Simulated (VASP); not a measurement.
# MnS: structure and properties in VASP

Wanted: the relaxed cell of MnS and its properties. The steps: rough relaxation of the start cell, relaxing cell and atoms (LDA), second relaxation, single point with fields (LDA), bands along the symmetry lines (LDA), density of states (LDA), core levels (LDA), volume scan with LDA and fit for LDA. The cell is invented: it takes the structure of a Materials Project entry for MnSe (space group 225 there), with some of its atoms replaced by other elements, volume scaled by an estimate. It may not be a known or stable phase. The atoms of the start are displaced at random from the sites of a Fm-3m cell.

Method: LDA, spin-polarised from a ferromagnetic start (one magnetic atom a cell); plane waves and PAW (Mn_pv, S), in the first sound run; inputs show where later runs differ, in VASP 6.6.1.

Most raw output is cut from this account.

## (1) Starting point

Before any relaxation, the start is as follows. Symmetry: P1, No. 1, triclinic system. Conventional cell: a = 3.790 Å, b = 3.790 Å, c = 3.790 Å, α = 60.00°, β = 60.00°, γ = 60.00°. Mn has 6 S at 2.63 to 2.73 Å nearest. Nearest to S lie 6 Mn at 2.63 to 2.73 Å. It derives from MnSe. it takes the structure of a Materials Project entry for MnSe (space group 225 there), with some of its atoms replaced by other elements, volume scaled by an estimate. Farther neighbours and most contacts between anions are not listed.

Coordinates:

```
Mn S
1.0
     0.00000    2.67987    2.67987
     2.67987    0.00000    2.67987
     2.67987    2.67987    0.00000
Mn S
1 1
Direct
  0.00438 0.99780 0.99754
  0.48887 0.50362 0.49592
```

## (2) Rough relaxation of the start cell

The start is only an estimate, so a cheap relaxation brings it near a minimum before any careful run. LDA, the lowest rung, knows the local density alone.

Contents of INCAR:

```
SYSTEM = MnS
PREC = Normal
ENCUT = 400
EDIFF = 1E-05
NELM = 60
ISMEAR = 0
SIGMA = 0.05
LREAL = .FALSE.
ALGO = Fast
GGA = CA
NBANDS = 16
ISPIN = 2
MAGMOM = 4 0
LMAXMIX = 4
LORBIT = 11
LWAVE = .FALSE.
LCHARG = .FALSE.
IBRION = 2
NSW = 40
ISIF = 3
EDIFFG = -0.04
```

Contents of POSCAR:

```
MnS
1.0
    0.0000000000      2.6798720000      2.6798720000
    2.6798720000      0.0000000000      2.6798720000
    2.6798720000      2.6798720000      0.0000000000
Mn S
1 1
Direct
    0.0043770000     -0.0021970000     -0.0024550000
    0.4888690000      0.5036230000      0.4959170000
```

Contents of KPOINTS:

```
Automatic mesh
0
Gamma
5 5 5
0 0 0
```

PAW data sets: Mn_pv and S (LDA family, release 64).

The run is started by

```sh
> mpirun -np 1 vasp_std
```

Wall time 65 s (1 MPI rank of Intel Xeon 6975P-C (Granite Rapids), shared host); peak memory 0.15 GiB.

The cell holds one magnetic atom, so no antiferromagnetic order fits into it. The k-mesh is coarse for a metal. This relaxation is a rough one on cheap settings, only to bring the start near its minimum. After so large a change of volume the plane waves of the start cell no longer fit, so the final stress carries a basis-set error.

Relaxation path:

| step | energy less that of the first step (eV) | largest force (eV/Å) | pressure (GPa) | volume (Å³) |
| --- | --- | --- | --- | --- |
| 1 | 0.0000 | 0.0436 | -15.79 | 38.49 |
| 2 | -0.6906 | 0.2863 | -4.06 | 28.86 |
| 3 | -0.7020 | 0.3528 | 2.32 | 27.54 |
| 4 | -0.7056 | 0.3337 | 0.19 | 28.00 |
| 5 | -0.7051 | 0.3260 | -0.85 | 28.18 |
| 6 | -0.7122 | 0.0976 | -0.74 | 28.11 |
| 7 | -0.7129 | 0.0243 | -0.42 | 28.06 |
| 8 | -0.7129 | 0.0075 | -0.49 | 28.07 |
| 9 | -0.7129 | 0.0012 | 0.54 | 27.88 |
| 10 | -0.7130 | 0.0057 | 0.11 | 27.98 |

| cell as run | before | after | change |
| --- | --- | --- | --- |
| a (Å) | 3.790 | 3.408 | -10.1 % |
| b (Å) | 3.790 | 3.407 | -10.1 % |
| c (Å) | 3.790 | 3.408 | -10.1 % |
| α (°) | 60.00 | 60.02 | +0.0 % |
| β (°) | 60.00 | 59.98 | -0.0 % |
| volume (Å³/atom) | 19.25 | 13.99 | -27.3 % |

The atoms that moved most (Å, as changes of fractional coordinates times the final cell):

| atom | dx | dy | dz | length |
| --- | --- | --- | --- | --- |
| Mn1 | 0.005 | -0.021 | -0.012 | 0.025 |
| S2 | -0.005 | 0.021 | 0.012 | 0.025 |

Final coordinates:

```
Mn S
1.0
     0.00013    2.41013    2.40909
     2.40889   -0.00010    2.40932
     2.40891    2.41038   -0.00012
Mn S
1 1
Cartesian
  -0.0061 -0.0163 -0.0066
  2.4028 2.3945 2.4030
```

Numbers from this step:

```
electrons                                         : 19
bands                                             : 16
irreducible k-points                              : 63
symmetry operations                               : 1
free energy (TOTEN)                               : -15.42 eV
energy at zero smearing                           : -15.42 eV
Fermi energy                                      : 9.077 eV
pressure                                          : 0.1058 GPa
moment of the cell, from the last line of the log : 3.784 μB
metallic                                          : yes
SCF cycles over all ionic steps                   : 78
```

Spin moment in the PAW sphere by atom:

| atom | spin moment in the PAW sphere (μB) |
| --- | --- |
| Mn1 | 3.45 |
| S2 | 0.09 |

It ends with a largest force of 0.006 eV/Å and a pressure of 0.11 GPa.

## (3) Relaxing cell and atoms (LDA)

This step: LDA, spin-polarised from a ferromagnetic start (one magnetic atom a cell); plane waves and PAW (Mn_pv, S) (VASP 6.6.1).

Properties are meant for the cell that this level of theory prefers, so cell and atoms are relaxed first (ISIF = 3) until forces and stress are small; EDIFFG sets the threshold.

Contents of INCAR:

```
SYSTEM = MnS
PREC = Accurate
ENCUT = 400
EDIFF = 1E-06
NELM = 100
ISMEAR = 0
SIGMA = 0.05
LREAL = .FALSE.
ALGO = Normal
GGA = CA
NBANDS = 16
ISPIN = 2
MAGMOM = 4 0
LMAXMIX = 4
LORBIT = 11
LWAVE = .FALSE.
LCHARG = .FALSE.
IBRION = 2
NSW = 60
ISIF = 3
EDIFFG = -0.01
```

Contents of POSCAR:

```
MnS
1.0
    0.0000000000      2.4094719900      2.4094719900
    2.4094719900      0.0000000000      2.4094719900
    2.4094719900      2.4094719900      0.0000000000
Mn S
1 1
Direct
    0.5000000000      0.5000000000      0.5000000000
    0.0000000000      0.0000000000      0.0000000000
```

Contents of KPOINTS:

```
Automatic mesh
0
Gamma
7 7 7
0 0 0
```

The cell reached was symmetrised within 0.01 Å before this step, which raises the operations from 1 to 48, which the run then keeps.

The run is started by

```sh
> mpirun -np 1 vasp_std
```

Wall time 12 s (1 MPI rank); peak memory 0.13 GiB.

Experiment finds antiferromagnetic order in this phase (below 150 K, arxiv:1108.4537), so this ferromagnetic run describes another state. The run keeps the 48 symmetry operations of its start, so it cannot find a distortion of lower symmetry.

Relaxation path:

| step | energy less that of the first step (eV) | largest force (eV/Å) | pressure (GPa) | volume (Å³) |
| --- | --- | --- | --- | --- |
| 1 | 0.0000 | 0.0000 | -4.34 | 27.98 |
| 2 | -0.0113 | 0.0000 | 0.94 | 26.47 |
| 3 | -0.0121 | 0.0000 | -0.36 | 26.92 |
| 4 | -0.0123 | 0.0000 | -0.09 | 26.79 |

| conventional cell, symmetrised | before | after | change |
| --- | --- | --- | --- |
| a (Å) | 4.819 | 4.750 | -1.4 % |
| b (Å) | 4.819 | 4.750 | -1.4 % |
| c (Å) | 4.819 | 4.750 | -1.4 % |
| volume (Å³/atom) | 13.99 | 13.40 | -4.2 % |

Final coordinates:

```xyz
2
Lattice="0.0000 2.3750 2.3750 2.3750 0.0000 2.3750 2.3750 2.3750 0.0000" Properties=species:S:1:pos:R:3 pbc="T T T"
Mn    2.3750    2.3750    2.3750
S     0.0000    0.0000    0.0000
```

This step gave:

| Quantity | Value |
| --- | --- |
| irreducible k-points | 20 |
| symmetry operations | 48 |
| free energy (TOTEN) | -15.38 eV |
| energy at zero smearing | -15.38 eV |
| Fermi energy | 9.634 eV |
| pressure | -0.08578 GPa |
| moment of the cell, from the last line of the log | 3.283 μB |
| SCF cycles over all ionic steps | 41 |

Spin moment in the PAW sphere by atom:

| atom | spin moment in the PAW sphere (μB) |
| --- | --- |
| Mn1 | 3.06 |
| S2 | 0.05 |

It ends with forces that vanish by symmetry and a pressure of -0.09 GPa.

## (4) Second relaxation

The basis stayed that of the start cell while the cell moved. A rerun from the cell reached resets it; the error of the finite cutoff stays.

INCAR is that of step 3.

Contents of POSCAR:

```
MnS
1.0
    0.0000000000      2.3750075588      2.3750075588
    2.3750075588      0.0000000000      2.3750075588
    2.3750075588      2.3750075588      0.0000000000
Mn S
1 1
Direct
    0.5000000000      0.5000000000      0.5000000000
    0.0000000000      0.0000000000      0.0000000000
```

KPOINTS is that of step 3.

The run is started by

```sh
> mpirun -np 1 vasp_std
```

Elapsed: 4.6 s, on 1 MPI rank; peak memory 0.13 GiB.

Little changed from the start: no atom moved by 0.005 Å and no cell edge by 0.1 %.

This step gave:

| Property | Result |
| --- | --- |
| pressure | -0.1145 GPa |
| SCF cycles over all ionic steps | 15 |

It ends with forces that vanish by symmetry and a pressure of -0.11 GPa. The volume moved by under 0.01 %: the run met its threshold at the first step.

## (5) Single point with fields (LDA)

A single point on the relaxed cell gives a clean self-consistent state, with density, ELF and potential written out.

INCAR: that of step 4 with these lines changed.

```diff
@@ -16,6 +16,5 @@
 LWAVE = .FALSE.
-LCHARG = .FALSE.
-IBRION = 2
-NSW = 60
-ISIF = 3
-EDIFFG = -0.01
+LCHARG = .TRUE.
+ISIF = 2
+LELF = .TRUE.
+LVHAR = .TRUE.
```

POSCAR is that of step 4.

KPOINTS is that of step 4.

The run is started by

```sh
> mpirun -np 1 vasp_std
```

Elapsed: 5 s, on 1 MPI rank; peak memory 0.13 GiB.

With spin, VASP writes an ELF for each channel.

Numbers from this step:

```yaml
scf_cycles: 15
```

Valence electrons inside each PAW sphere by angular momentum. Sphere charges, by row:

| atom | s (e) | p (e) | d (e) | tot (e) |
| --- | --- | --- | --- | --- |
| Mn1 | 0.28 | 6.257 | 5.181 | 11.72 |
| S2 | 1.321 | 2.417 | 0 | 3.739 |

Spin density in the ac plane at fractional y = 0.000, with atoms of S within 0.2 Å of it.

Ten even steps from '0' (0.11 × 1e-2 e/Å³) to '9' (1.94 × 1e-2 e/Å³):
```
33797310111013797
87898421233212489
99997422355432247
57875322467764223
23443211368986311
01222100258997420
00122100135887531
01234321013566531
01356653101234321
01357885310012210
00247998520012221
21136898631123443
53224677642235787
97422345532247999
89842123321248987
37973101110137973
03895200000025983
```
Columns run along a (3.4 Å), rows up along c (3.4 Å). Atoms in or near the plane, at fractional coordinates: S at (0.00, 0.00).

ELF of up spins in the ac plane at fractional y = 0.000, with atoms of S within 0.2 Å of it. It is the smooth field of the valence electrons, not physical close to the nuclei.

Ten even steps from '_' (0.13) to '@' (0.82):
```
--::**@@@@@@##--______--##@@@@@@**
##**##@@@@@@%%==..____..==%%@@@@@@
@@@@@@@@@@@@%%++::______::++%%@@@@
@@@@@@@@@@@@%%++::________::++%%@@
%%@@@@@@@@%%##==::__________::==##
++##%%%%%%##++--..____________..--
..--==++++==--..__________________
____..::::::..____________________
______________________..::::::..__
..__________________..--==++++==--
++--..____________..--++##%%%%%%##
%%##==::__________::==##%%@@@@@@@@
@@@@%%++::________::++%%@@@@@@@@@@
@@@@@@%%++::______::++%%@@@@@@@@@@
##@@@@@@%%==..____..==%%@@@@@@##**
--**@@@@@@##--______--##@@@@@@**::
__--##@@@@%%++..____..++%%@@@@##--
```
Columns run along a (3.4 Å), rows up along c (3.4 Å). Atoms in or near the plane, at fractional coordinates: S at (0.00, 0.00).

Valence density in the ac plane at fractional y = 0.000, with atoms of S within 0.2 Å of it. It is the smooth field of the valence electrons, not physical close to the nuclei.

Values in e/Å³, 14 rows by 14 columns, each cell a mean:
```
 0.3  0.4  0.9  1.1  0.7  0.4  0.2  0.2  0.2  0.3  0.5  0.8  1.1  0.9
 1.0  0.9  1.1  1.1  0.8  0.4  0.3  0.2  0.2  0.2  0.3  0.5  0.9  1.1
 1.0  1.1  1.1  1.0  0.8  0.5  0.3  0.2  0.2  0.2  0.2  0.3  0.5  0.8
 0.7  0.8  0.9  0.8  0.6  0.4  0.3  0.2  0.1  0.1  0.2  0.2  0.3  0.5
 0.4  0.5  0.5  0.5  0.4  0.3  0.2  0.2  0.2  0.1  0.1  0.2  0.2  0.3
 0.2  0.3  0.3  0.3  0.3  0.2  0.2  0.2  0.2  0.2  0.1  0.2  0.2  0.2
 0.2  0.2  0.2  0.2  0.2  0.2  0.2  0.2  0.2  0.2  0.2  0.2  0.2  0.2
 0.2  0.2  0.2  0.2  0.2  0.2  0.2  0.2  0.2  0.2  0.3  0.3  0.3  0.2
 0.3  0.2  0.2  0.1  0.1  0.1  0.2  0.2  0.2  0.3  0.4  0.5  0.4  0.4
 0.6  0.4  0.3  0.2  0.1  0.1  0.2  0.2  0.3  0.4  0.6  0.8  0.8  0.7
 0.9  0.7  0.5  0.3  0.2  0.1  0.2  0.2  0.3  0.5  0.8  1.0  1.1  1.1
 1.0  1.0  0.8  0.5  0.3  0.2  0.2  0.2  0.3  0.5  0.9  1.1  1.1  0.9
 0.5  0.9  1.0  0.7  0.4  0.2  0.2  0.2  0.3  0.5  0.8  1.1  0.9  0.4
-0.1  0.5  1.0  0.9  0.6  0.3  0.2  0.2  0.2  0.4  0.7  1.0  1.0  0.3
```
Columns run along a (3.4 Å), rows up along c (3.4 Å). Atoms in or near the plane, at fractional coordinates: S at (0.00, 0.00).

In this run the pressure is -0.11 GPa, small enough to go on.

## (6) Bands along the symmetry lines (LDA)

This step: LDA, spin-polarised from a ferromagnetic start; plane waves and PAW (Mn_pv, S) (VASP 6.6.1).

Levels along the symmetry lines show where the bands peak and cross; KPOINTS_OPT computes them in the converged potential.

Contents of INCAR:

```
SYSTEM = MnS
PREC = Accurate
ENCUT = 400
EDIFF = 1E-06
NELM = 100
ISMEAR = 0
SIGMA = 0.05
LREAL = .FALSE.
ALGO = Normal
GGA = CA
NBANDS = 22
ISPIN = 2
MAGMOM = 3.055 0.047
LMAXMIX = 4
LORBIT = 11
LWAVE = .FALSE.
LCHARG = .FALSE.
```

POSCAR is that of step 5.

KPOINTS is that of step 5.

Contents of KPOINTS_OPT:

```
Line mode
16
Line-mode
Reciprocal
  0.00000000   0.00000000   0.00000000 GAMMA
  0.50000000   0.00000000   0.50000000 X

  0.50000000   0.00000000   0.50000000 X
  0.50000000   0.25000000   0.75000000 W

  0.50000000   0.25000000   0.75000000 W
  0.37500000   0.37500000   0.75000000 K

  0.37500000   0.37500000   0.75000000 K
  0.00000000   0.00000000   0.00000000 GAMMA

  0.00000000   0.00000000   0.00000000 GAMMA
  0.50000000   0.50000000   0.50000000 L

  0.50000000   0.50000000   0.50000000 L
  0.62500000   0.25000000   0.62500000 U

  0.62500000   0.25000000   0.62500000 U
  0.50000000   0.25000000   0.75000000 W

  0.50000000   0.25000000   0.75000000 W
  0.50000000   0.50000000   0.50000000 L

  0.50000000   0.50000000   0.50000000 L
  0.37500000   0.37500000   0.75000000 K

  0.62500000   0.25000000   0.62500000 U
  0.50000000   0.00000000   0.50000000 X
```

The run is started by

```sh
> mpirun -np 1 vasp_std
```

Wall time 26 s (1 MPI rank); peak memory 0.16 GiB.

This step gave:

- SCF cycles: 14
- bands: 22
- pressure: -0.02649 GPa
- moment of the cell, from the last line of the log: 3.282 μB

Spin up. Electronic bands along the path, in eV, zero at the Fermi level; # counts the bands kept:

| point | #5 | #6 | #7 | #8 | #9 | #10 | #11 |
| --- | --- | --- | --- | --- | --- | --- | --- |
| Γ | -2.87 | -1.93 | -1.93 | -1.93 | 4.50 | 9.70 | 9.70 |
| 0.47 of the way | -2.65 | -1.19 | -1.19 | -0.21 | 5.82 | 7.28 | 8.73 |
| X | -2.38 | -1.69 | -1.69 | -0.87 | 2.05 | 6.44 | 12.93 |
| 0.47 of the way | -1.74 | -1.68 | -1.68 | -0.94 | 3.37 | 6.71 | 10.91 |
| W | -1.89 | -1.68 | -1.25 | -1.16 | 6.25 | 8.11 | 8.11 |
| 0.53 of the way | -1.83 | -1.56 | -1.07 | -0.89 | 4.78 | 7.43 | 9.30 |
| K | -1.84 | -1.50 | -1.03 | -0.53 | 3.87 | 7.35 | 9.94 |
| 0.53 of the way | -2.26 | -1.31 | -1.11 | 1.45 | 5.99 | 7.23 | 8.14 |
| Γ | -2.87 | -1.93 | -1.93 | -1.93 | 4.50 | 9.70 | 9.70 |
| 0.53 of the way | -2.46 | -1.81 | 0.62 | 0.62 | 4.97 | 8.08 | 8.08 |
| L | -1.95 | -1.42 | 2.10 | 2.10 | 3.22 | 5.94 | 5.94 |
| 0.47 of the way | -1.94 | -1.53 | 0.34 | 1.09 | 4.40 | 6.46 | 7.65 |
| U | -1.84 | -1.50 | -1.03 | -0.53 | 3.87 | 7.35 | 9.94 |
| 0.47 of the way | -1.83 | -1.56 | -1.07 | -0.89 | 4.78 | 7.43 | 9.30 |
| W | -1.89 | -1.68 | -1.25 | -1.16 | 6.25 | 8.11 | 8.11 |
| 0.47 of the way | -2.01 | -1.58 | -0.09 | 0.25 | 5.55 | 5.98 | 8.73 |
| L | -1.95 | -1.42 | 2.10 | 2.10 | 3.22 | 5.94 | 5.94 |
| 0.47 of the way | -1.94 | -1.53 | 0.34 | 1.09 | 4.40 | 6.46 | 7.65 |
| K | -1.84 | -1.50 | -1.03 | -0.53 | 3.87 | 7.35 | 9.94 |
| jump to U | -1.84 | -1.50 | -1.03 | -0.53 | 3.87 | 7.35 | 9.94 |
| 0.47 of the way | -1.73 | -1.68 | -1.63 | -0.91 | 2.82 | 6.62 | 11.57 |
| X | -2.38 | -1.69 | -1.69 | -0.87 | 2.05 | 6.44 | 12.93 |

Of the projections kept (Mn, S), the largest for each band there; the rest of the weight can lie on other orbitals:

| point | #5 | #6 | #7 | #8 | #9 | #10 | #11 |
| --- | --- | --- | --- | --- | --- | --- | --- |
| Γ | Mn 1.00 | S 0.93 | S 0.93 | S 0.93 | S 0.60 | Mn 1.00 | Mn 1.00 |
| X | Mn 1.00 | Mn 1.00 | Mn 1.00 | Mn 0.95 | Mn 0.85 | Mn 1.00 | S 0.83 |
| W | Mn 0.91 | Mn 1.00 | Mn 0.95 | Mn 0.95 | Mn 0.61 | Mn 0.51 | Mn 0.51 |
| K | Mn 1.00 | Mn 0.96 | Mn 0.95 | Mn 0.80 | Mn 0.82 | Mn 0.63 | S 0.81 |
| Γ | Mn 1.00 | S 0.93 | S 0.93 | S 0.93 | S 0.60 | Mn 1.00 | Mn 1.00 |
| L | Mn 1.00 | Mn 0.95 | Mn 0.62 | Mn 0.62 | Mn 0.51 | Mn 1.00 | Mn 1.00 |

Spin down. The electronic bands at the labelled points (eV, zero at the Fermi level; # counts the bands kept):

| point | #1 | #2 | #3 | #4 | #5 | #6 | #7 | #8 |
| --- | --- | --- | --- | --- | --- | --- | --- | --- |
| Γ | -1.73 | -1.73 | -1.73 | -0.81 | -0.81 | -0.81 | -0.70 | -0.70 |
| 0.47 of the way | -5.50 | -3.25 | -3.25 | -1.59 | -0.42 | 0.94 | 0.94 | 1.61 |
| X | -7.07 | -3.84 | -3.84 | -2.41 | -0.06 | 1.06 | 1.06 | 1.38 |
| 0.47 of the way | -6.87 | -4.86 | -4.62 | -1.20 | 0.38 | 0.98 | 1.06 | 1.33 |
| W | -6.12 | -6.12 | -5.34 | 0.37 | 0.37 | 0.70 | 1.06 | 1.22 |
| 0.53 of the way | -6.50 | -6.08 | -4.74 | -0.35 | 0.76 | 0.97 | 1.09 | 1.30 |
| K | -6.61 | -6.16 | -4.32 | -0.71 | 0.85 | 1.13 | 1.20 | 1.37 |
| 0.53 of the way | -5.67 | -4.14 | -4.00 | -0.22 | 0.06 | 0.69 | 0.88 | 3.02 |
| Γ | -1.73 | -1.73 | -1.73 | -0.81 | -0.81 | -0.81 | -0.70 | -0.70 |
| 0.53 of the way | -5.76 | -3.81 | -3.81 | -0.07 | -0.07 | 0.24 | 2.14 | 2.14 |
| L | -8.20 | -4.58 | -4.58 | 0.69 | 0.69 | 1.09 | 3.55 | 3.89 |
| 0.47 of the way | -7.73 | -5.20 | -4.52 | 0.34 | 0.70 | 0.92 | 2.30 | 2.84 |
| U | -6.61 | -6.16 | -4.32 | -0.71 | 0.85 | 1.13 | 1.20 | 1.37 |
| 0.47 of the way | -6.50 | -6.08 | -4.74 | -0.35 | 0.76 | 0.97 | 1.09 | 1.30 |
| W | -6.12 | -6.12 | -5.34 | 0.37 | 0.37 | 0.70 | 1.06 | 1.22 |
| 0.47 of the way | -7.40 | -5.47 | -4.62 | 0.37 | 0.45 | 0.94 | 2.00 | 2.09 |
| L | -8.20 | -4.58 | -4.58 | 0.69 | 0.69 | 1.09 | 3.55 | 3.89 |
| 0.47 of the way | -7.73 | -5.20 | -4.52 | 0.34 | 0.70 | 0.92 | 2.30 | 2.84 |
| K | -6.61 | -6.16 | -4.32 | -0.71 | 0.85 | 1.13 | 1.20 | 1.37 |
| jump to U | -6.61 | -6.16 | -4.32 | -0.71 | 0.85 | 1.13 | 1.20 | 1.37 |
| 0.47 of the way | -6.94 | -4.92 | -4.03 | -1.62 | 0.40 | 1.00 | 1.08 | 1.34 |
| X | -7.07 | -3.84 | -3.84 | -2.41 | -0.06 | 1.06 | 1.06 | 1.38 |

Of the projections kept (Mn, S), the largest for each band there; the rest of the weight can lie on other orbitals:

| point | #1 | #2 | #3 | #4 | #5 | #6 | #7 | #8 |
| --- | --- | --- | --- | --- | --- | --- | --- | --- |
| Γ | S 0.94 | S 0.94 | S 0.94 | Mn 1.00 | Mn 1.00 | Mn 1.00 | Mn 1.00 | Mn 1.00 |
| X | S 0.77 | S 0.86 | S 0.86 | Mn 1.00 | Mn 1.00 | Mn 1.00 | Mn 1.00 | Mn 0.98 |
| W | S 0.72 | S 0.72 | S 0.62 | Mn 0.92 | Mn 0.92 | Mn 0.99 | Mn 1.00 | Mn 0.96 |
| K | S 0.74 | S 0.65 | S 0.66 | Mn 0.92 | Mn 1.00 | Mn 0.97 | Mn 0.97 | Mn 0.90 |
| Γ | S 0.94 | S 0.94 | S 0.94 | Mn 1.00 | Mn 1.00 | Mn 1.00 | Mn 1.00 | Mn 1.00 |
| L | S 0.60 | S 0.53 | S 0.53 | Mn 1.00 | Mn 1.00 | Mn 0.96 | S 0.51 | Mn 0.72 |

There is no gap at this level.

Spin up: of the bands kept, 2 cross the Fermi level on this path. Spin down: of the bands kept, 5 cross the Fermi level on this path.

(Part 1 of 2 ends here.)

[Lines on the potential files, build, host, timing and source positions are cut from VASP's logs without a mark.]

[Logs are printed without paths, hosts, clocks, repeated set-up lines and the standing remarks that a program may print on its own settings, such as how far it seeks lower states.]

[Hosts, paths, dates, database ids (printed as entryN), source tags and the programs' standing remarks are cut or masked in the printed files.]

[A measured line is paired with the nearest computed mode of its activity, which favours agreement.]

[In band tables of VASP the shares of atoms and orbitals are scaled to a sum of 1 inside the atoms' spheres.]
